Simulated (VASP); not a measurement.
# LaAg (Pm-3m) in VASP: a series of runs

The runs below take LaAg through single point, relaxation of cell and atoms, with PBEsol.

All numbers are computed with VASP 6.6.1; they aren't measurements. Logs are shortened: lines on timing, memory, paths and dates and some standing lists are left out, and cuts for length are marked.

**1. The cell of the first run**

Symmetry: Pm-3m, No. 221, cubic system. The conventional cell has a = 3.417 Å, b = 3.417 Å, c = 3.417 Å, α = 90.00°, β = 90.00°, γ = 90.00°. La (site symmetry m-3m) has 8 Ag at 2.96 Å and 6 La at 3.42 Å within 3.9 Å. Ag (site symmetry m-3m) has 8 La at 2.96 Å and 6 Ag at 3.42 Å within 3.9 Å.

**2. Single point, PBEsol**

Input file INCAR:

```
SYSTEM = LaAg
PREC = Accurate
ENCUT = 500
EDIFF = 1E-6
ISMEAR = 1
SIGMA = 0.1
LREAL = .False.
LASPH = .True.
NELM = 200
ALGO = Normal
ISIF = 2
LWAVE = .False.
LCHARG = .False.
GGA = PS
NBANDS = 18
GGA_COMPAT = .False.
LMAXMIX = 6
```

Input file KPOINTS:

```
Automatic mesh
0
Gamma
  6 6 6
  0 0 0
```

Input file POSCAR:

```
LaAg
1.0
    3.4168707506      0.0000000000      0.0000000000
    0.0000000000      3.4168707506      0.0000000000
    0.0000000000      0.0000000000      3.4168707506
La Ag
1 1
Direct
    0.5000000000      0.5000000000      0.5000000000
    0.0000000000      0.0000000000      0.0000000000
```

Potentials or basis: VASP PAW PBE potentials, release 64 (La, Ag).

On the command line:

```bash
$ cat potpaw_PBE.64/La/POTCAR potpaw_PBE.64/Ag/POTCAR > POTCAR
$ mpirun -np 1 vasp_std > vasp.out
```

OUTCAR:

```text
SYSTEM = LaAg
   PREC = Accurate
   ENCUT = 500
   EDIFF = 1E-6
   ISMEAR = 1
   LREAL = .False.
   LASPH = .True.
   NELM = 200
   ISIF = 2
   GGA = PS

 ion  position               nearest neighbor table
   1  0.500  0.500  0.500-   2 2.96   2 2.96   2 2.96   2 2.96   2 2.96   2 2.96   2 2.96   2 2.96

   2  0.000  0.000  0.000-   1 2.96   1 2.96   1 2.96   1 2.96   1 2.96   1 2.96   1 2.96   1 2.96

  LATTYP: Found a simple cubic cell.
 ALAT       =     3.4168707506

  Lattice vectors:

 A1 = (   3.4168707506,   0.0000000000,   0.0000000000)
 A2 = (   0.0000000000,   3.4168707506,   0.0000000000)
 A3 = (   0.0000000000,   0.0000000000,   3.4168707506)

Analysis of symmetry for initial positions (statically):
=====================================================================
 Subroutine PRICEL returns:
 Original cell was already a primitive cell.

 Routine SETGRP: Setting up the symmetry group for a
 simple cubic supercell.

 Subroutine GETGRP returns: Found 48 space group operations
 (whereof 48 operations were pure point group operations)
 out of a pool of 48 trial point group operations.

The static configuration has the point symmetry O_h .

Analysis of symmetry for dynamics (positions and initial velocities):
=====================================================================
 Subroutine PRICEL returns:
 Original cell was already a primitive cell.

 Routine SETGRP: Setting up the symmetry group for a
 simple cubic supercell.

 Subroutine GETGRP returns: Found 48 space group operations
 (whereof 48 operations were pure point group operations)
 out of a pool of 48 trial point group operations.

The dynamic configuration has the point symmetry O_h .

 Subroutine INISYM returns: Found 48 space group operations
 (whereof 48 operations are pure point group operations),
 and found     1 'primitive' translations

----------------------------------------------------------------------------------------

                                     Primitive cell

  volume of cell :      39.8920

  direct lattice vectors                    reciprocal lattice vectors
     3.416870751  0.000000000  0.000000000     0.292665445  0.000000000  0.000000000
     0.000000000  3.416870751  0.000000000     0.000000000  0.292665445  0.000000000
     0.000000000  0.000000000  3.416870751     0.000000000  0.000000000  0.292665445

  length of vectors
     3.416870751  3.416870751  3.416870751     0.292665445  0.292665445  0.292665445

  position of ions in fractional coordinates (direct lattice)
     0.500000000  0.500000000  0.500000000
     0.000000000  0.000000000  0.000000000

  ion indices of the primitive-cell ions
   primitive index   ion index
                 1           1
                 2           2

----------------------------------------------------------------------------------------

 KPOINTS: Automatic mesh

Automatic generation of k-mesh.
 Grid dimensions read from file:
 generate k-points for:    6    6    6

 Generating k-lattice:

  Cartesian coordinates                     Fractional coordinates (reciprocal lattice)
     0.048777574  0.000000000  0.000000000     0.166666667  0.000000000  0.000000000
     0.000000000  0.048777574  0.000000000     0.000000000  0.166666667  0.000000000
     0.000000000  0.000000000  0.048777574     0.000000000  0.000000000  0.166666667

  Length of vectors
     0.048777574  0.048777574  0.048777574

  Shift w.r.t. Gamma in fractional coordinates (k-lattice)
     0.000000000  0.000000000  0.000000000

 Subroutine IBZKPT returns following result:
 ===========================================

 Found     20 irreducible k-points:

 Following reciprocal coordinates:
            Coordinates               Weight
  0.000000  0.000000  0.000000      1.000000
  0.166667  0.000000  0.000000      6.000000
  0.333333  0.000000  0.000000      6.000000
  0.500000  0.000000  0.000000      3.000000
  0.166667  0.166667  0.000000     12.000000
  0.333333  0.166667  0.000000     24.000000
[... 12 lines left out ...]
  0.500000  0.500000  0.333333      6.000000
  0.500000  0.500000  0.500000      1.000000
   k-points           NKPTS =     20   k-points in BZ     NKDIM =     20   number of bands    NBANDS=     18
   number of dos      NEDOS =    301   number of ions     NIONS =      2
   total plane-waves  NPLWV =  21952
   dimension x,y,z NGX =    28 NGY =   28 NGZ =   28
   dimension x,y,z NGXF=    56 NGYF=   56 NGZF=   56
   ions per type =               1   1
   NGX,Y,Z   is equivalent  to a cutoff of  13.62, 13.62, 13.62 a.u.
   NGXF,Y,Z  is equivalent  to a cutoff of  27.25, 27.25, 27.25 a.u.
 SYSTEM =  LaAg
   PREC   = accura    normal or accurate (medium, high low for compatibility)
   ISTART =      0    job   : 0-new  1-cont  2-samecut
   ICHARG =      2    charge: 1-file 2-atom 10-const
   ISPIN  =      1    spin polarized calculation?
   LNONCOLLINEAR =      F non collinear calculations
   LSORBIT =      F    spin-orbit coupling
   LASPH  =      T    aspherical Exc in radial PAW
   ENCUT  =  500.0 eV  36.75 Ry    6.06 a.u.   6.23  6.23  6.23*2*pi/ulx,y,z
   NELM   =    200;   NELMIN=  2; NELMDL= -5     # of ELM steps
   EDIFF  = 0.1E-05   stopping-criterion for ELM
   LREAL  =      F    real-space projection
   EDIFFG = 0.1E-04   stopping-criterion for IOM
   NSW    =      0    number of steps for IOM
   IBRION =     -1    ionic relax: 0-MD 1-quasi-New 2-CG
   NFREE  =      0    steps in history (QN), initial steepest desc. (CG)
   ISIF   =      2    stress and relaxation
   ISYM   =      2    0-nonsym 1-usesym 2-fastsym
   POTIM  = 0.5000    time-step for ionic-motion
   TEBEG  =    0.0;   TEEND  =   0.0 temperature during run
   PSTRESS=    0.0 pullay stress
   NELECT =      22.0000    total number of electrons
   NUPDOWN=      -1.0000    fix difference up-down
   EMIN   =  10.00;   EMAX   =-10.00  energy-range for DOS
   EFERMI =   0.00;   METHOD = LEGACY
   ISMEAR =     1;   SIGMA  =   0.10  broadening in eV -4-tet -1-fermi 0-gaus
   EFERMI_NEDOS =   21; number of points for ismear=-14 and -15
   IALGO  =     38    algorithm
   IMIX   =      4    mixing-type and parameters
     AMIX     =   0.40;   BMIX     =  1.00
     AMIX_MAG =   1.60;   BMIX_MAG =  1.00
  volume/ion in A,a.u.               =      19.95       134.60
  Fermi-wavevector in a.u.,A,eV,Ry     =   1.342519  2.536993 24.522567  1.802358
  Thomas-Fermi vector in A             =   2.470667
   LORBIT       =      0    0 simple, 1 ext, 2 COOP (PROOUT), +10 PAW based schemes
   GGA     = PS    functional components
   LHFCALC =     F    Hartree Fock is set to
   AEXX    =    0.0000 exact exchange contribution
   IVDW    =     0    specifies the selected vdW correction
   LEPSILON=     F    determine dielectric tensor
   LRPA    =     F    only Hartree local field effects (RPA)
 non-spin polarized calculation
 Methfessel and Paxton  Order N= 1 SIGMA  =   0.10
  energy-cutoff  :      500.00
  volume of cell :       39.89
 maximum number of plane-waves:      1064
 NGX is ok and might be reduce to    28
   NGX = 13   NGY = 13   NGZ = 13

 number of electron      22.0000006 magnetization

 Free energy of the ion-electron system (eV)
  ---------------------------------------------------
  ext. energy  EPLUGINS =         0.00000000
  ---------------------------------------------------
  free energy    TOTEN  =        -8.09710732 eV

  energy without entropy =       -8.09283227  energy(sigma->0) =       -8.09568230

 E-fermi :  11.9895     XC(G=0): -12.1080

 val. band max:       11.9689974537   @ k =   0.5000   0.3333   0.1667
 cond. band min:      11.9982728014   @ k =   0.5000   0.1667   0.0000
 fundamental gap:      0.0292753477
 Fermi energy:        11.9894705811

 k-point     1 :       0.0000    0.0000    0.0000
  band No.  band energies     occupation
      1     -20.6668      2.00000
      2      -3.7104      2.00000
      3      -3.7104      2.00000
      4      -3.7104      2.00000
      5       5.0550      2.00000
      6       5.0550      2.00000
[... 10 lines left out ...]
     17      14.3982      0.00000
     18      14.3982      0.00000

 k-point     2 :       0.1667    0.0000    0.0000
  band No.  band energies     occupation
      1     -20.6144      2.00000
      2      -4.2707      2.00000
      3      -3.6856      2.00000
      4      -3.6856      2.00000
      5       5.1563      2.00000
      6       5.4112      2.00000
[... 10 lines left out ...]
     17      14.4284      0.00000
     18      14.4284      0.00000

 k-point     3 :       0.3333    0.0000    0.0000
  band No.  band energies     occupation
      1     -20.5065      2.00000
      2      -5.2170      2.00000
      3      -3.6359      2.00000
      4      -3.6359      2.00000
      5       5.3766      2.00000
      6       6.1230      2.00000
[... 10 lines left out ...]
     17      14.5965      0.00000
     18      14.5965      0.00000

 k-point     4 :       0.5000    0.0000    0.0000
  band No.  band energies     occupation
      1     -20.4509      2.00000
      2      -5.6317      2.00000
      3      -3.6110      2.00000
      4      -3.6110      2.00000
      5       5.4976      2.00000
      6       6.3693      2.00000
[... 10 lines left out ...]
     17      14.6776      0.00000
     18      14.6808      0.00000

 k-point     5 :       0.1667    0.1667    0.0000
  band No.  band energies     occupation
      1     -20.5638      2.00000
      2      -4.2870      2.00000
      3      -4.1459      2.00000
      4      -3.6508      2.00000
      5       5.3389      2.00000
      6       5.6167      2.00000
[... 10 lines left out ...]
     17      14.4732      0.00000
     18      14.5524      0.00000

 k-point     6 :       0.3333    0.1667    0.0000
  band No.  band energies     occupation
      1     -20.4597      2.00000
      2      -5.1297      2.00000
      3      -4.1033      2.00000
      4      -3.5803      2.00000
      5       5.4897      2.00000
      6       6.0998      2.00000
[... 10 lines left out ...]
     17      14.6474      0.00000
     18      14.7062      0.00000

 k-point     7 :       0.5000    0.1667    0.0000
  band No.  band energies     occupation
      1     -20.4061      2.00000
      2      -5.5276      2.00000
      3      -4.0522      2.00000
      4      -3.5447      2.00000
      5       5.5478      2.00000
      6       6.1251      2.00000
[... 10 lines left out ...]
     17      14.7365      0.00000
     18      14.9826      0.00000

 k-point     8 :       0.3333    0.3333    0.0000
  band No.  band energies     occupation
      1     -20.3636      2.00000
      2      -4.9955      2.00000
      3      -4.8747      2.00000
      4      -3.4658      2.00000
      5       5.4488      2.00000
      6       5.8218      2.00000
[... 10 lines left out ...]
     17      14.8057      0.00000
     18      15.0346      0.00000
[... 145 lines left out ...]
     17      14.8585      0.00000
     18      14.9025      0.00000

 k-point    16 :       0.5000    0.5000    0.1667
  band No.  band energies     occupation
      1     -20.2195      2.00000
      2      -5.1588      2.00000
      3      -5.1588      2.00000
      4      -3.8291      2.00000
      5       5.4965      2.00000
      6       5.8802      2.00000
[... 10 lines left out ...]
     17      14.9904      0.00000
     18      14.9912      0.00000

 k-point    17 :       0.3333    0.3333    0.3333
  band No.  band energies     occupation
      1     -20.2205      2.00000
      2      -4.7772      2.00000
      3      -4.7772      2.00000
      4      -4.7772      2.00000
      5       5.7887      2.00000
      6       6.1349      2.00000
[... 10 lines left out ...]
     17      14.7778      0.00000
     18      14.9786      0.00000

 k-point    18 :       0.5000    0.3333    0.3333
  band No.  band energies     occupation
      1     -20.1711      2.00000
      2      -5.1502      2.00000
      3      -4.7443      2.00000
      4      -4.7009      2.00000
      5       5.9434      2.00000
      6       5.9750      2.00000
[... 10 lines left out ...]
     17      14.8719      0.00000
     18      14.8807      0.00000

 k-point    19 :       0.5000    0.5000    0.3333
  band No.  band energies     occupation
      1     -20.1217      2.00000
      2      -5.0964      2.00000
      3      -5.0964      2.00000
      4      -4.6844      2.00000
      5       6.2455      2.00000
      6       6.2455      2.00000
[... 10 lines left out ...]
     17      14.9035      0.00000
     18      14.9069      0.00000

 k-point    20 :       0.5000    0.5000    0.5000
  band No.  band energies     occupation
      1     -20.0714      2.00000
      2      -5.0650      2.00000
      3      -5.0650      2.00000
      4      -5.0650      2.00000
      5       6.5635      2.00000
      6       6.5635      2.00000
[... 10 lines left out ...]
     17      14.9186      0.00000
     18      14.9186      0.00000

------------------------ aborting loop because EDIFF is reached ----------------------------------------

  FORCE on cell =-STRESS in cart. coord.  units (eV):
  Direction    XX          YY          ZZ          XY          YZ          ZX
  --------------------------------------------------------------------------------------
  -------------------------------------------------------------------------------------
  Total        7.4038668      7.4038668      7.4038668      0.0000000      0.0000000     -0.0000000
  in kB      297.3606715    297.3606715    297.3606715      0.0000000      0.0000000     -0.0000000
  external PRESSURE =     297.3606715 kB  Pullay stress =       0.0000000 kB

 VOLUME and BASIS-vectors are now :
 -----------------------------------------------------------------------------
  energy-cutoff  :      500.00
  volume of cell :       39.89
      direct lattice vectors                 reciprocal lattice vectors
     3.416870751  0.000000000  0.000000000     0.292665445  0.000000000  0.000000000
     0.000000000  3.416870751  0.000000000     0.000000000  0.292665445  0.000000000
     0.000000000  0.000000000  3.416870751     0.000000000  0.000000000  0.292665445

 POSITION                                       TOTAL-FORCE (eV/Angst)
 -----------------------------------------------------------------------------------
      1.70844      1.70844      1.70844         0.000000      0.000000      0.000000
      0.00000      0.00000      0.00000         0.000000      0.000000      0.000000
 -----------------------------------------------------------------------------------
    total drift:                               -0.000000      0.000000      0.000000

  FREE ENERGIE OF THE ION-ELECTRON SYSTEM (eV)
  ---------------------------------------------------
  free  energy   TOTEN  =        -8.0971073230 eV

  energy  without entropy=       -8.0928322651  energy(sigma->0) =       -8.09568230
```

It took 37 s on 1 thread of Intel Xeon 8481C, shared host; peak memory 0.17 GiB.

What came out:

* Free energy: -8.0971 eV
* Pressure: 29.7 GPa
* Band gap on the k mesh: zero (bands 11 and 12 overlap by 4.02 eV)

Levels at points of the mesh, in eV from the Fermi level:
| k point | band 7 | band 8 | band 9 | band 10 | band 11 | band 12 | band 13 | band 14 | band 15 | band 16 |
| --- | --- | --- | --- | --- | --- | --- | --- | --- | --- | --- |
| (0.00, 0.00, 0.00) | -5.92 | -5.70 | -5.70 | -5.70 | 0.14 | 0.14 | 2.34 | 2.34 | 2.34 | 2.41 |
| (0.50, 0.00, 0.00) | -5.55 | -5.55 | -5.50 | -2.55 | -1.18 | -0.74 | 1.38 | 1.38 | 2.35 | 2.53 |
| (0.50, 0.50, 0.00) | -6.23 | -6.23 | -5.05 | -3.19 | 1.23 | 1.23 | 1.28 | 2.29 | 2.48 | 2.48 |
| (0.50, 0.50, 0.50) | -5.43 | -5.03 | -5.03 | -2.79 | -2.79 | -2.79 | 0.13 | 2.51 | 2.51 | 2.51 |

Caveat: the cell stands under pressure; the PAW data sets were made with another functional, which shifts forces and pressure a little; spin-orbit coupling is left out, which moves the levels of the heavy elements.

[end of part 1 of 2]

The gap in the log of VASP goes by the Fermi energy; the results here count the filled bands.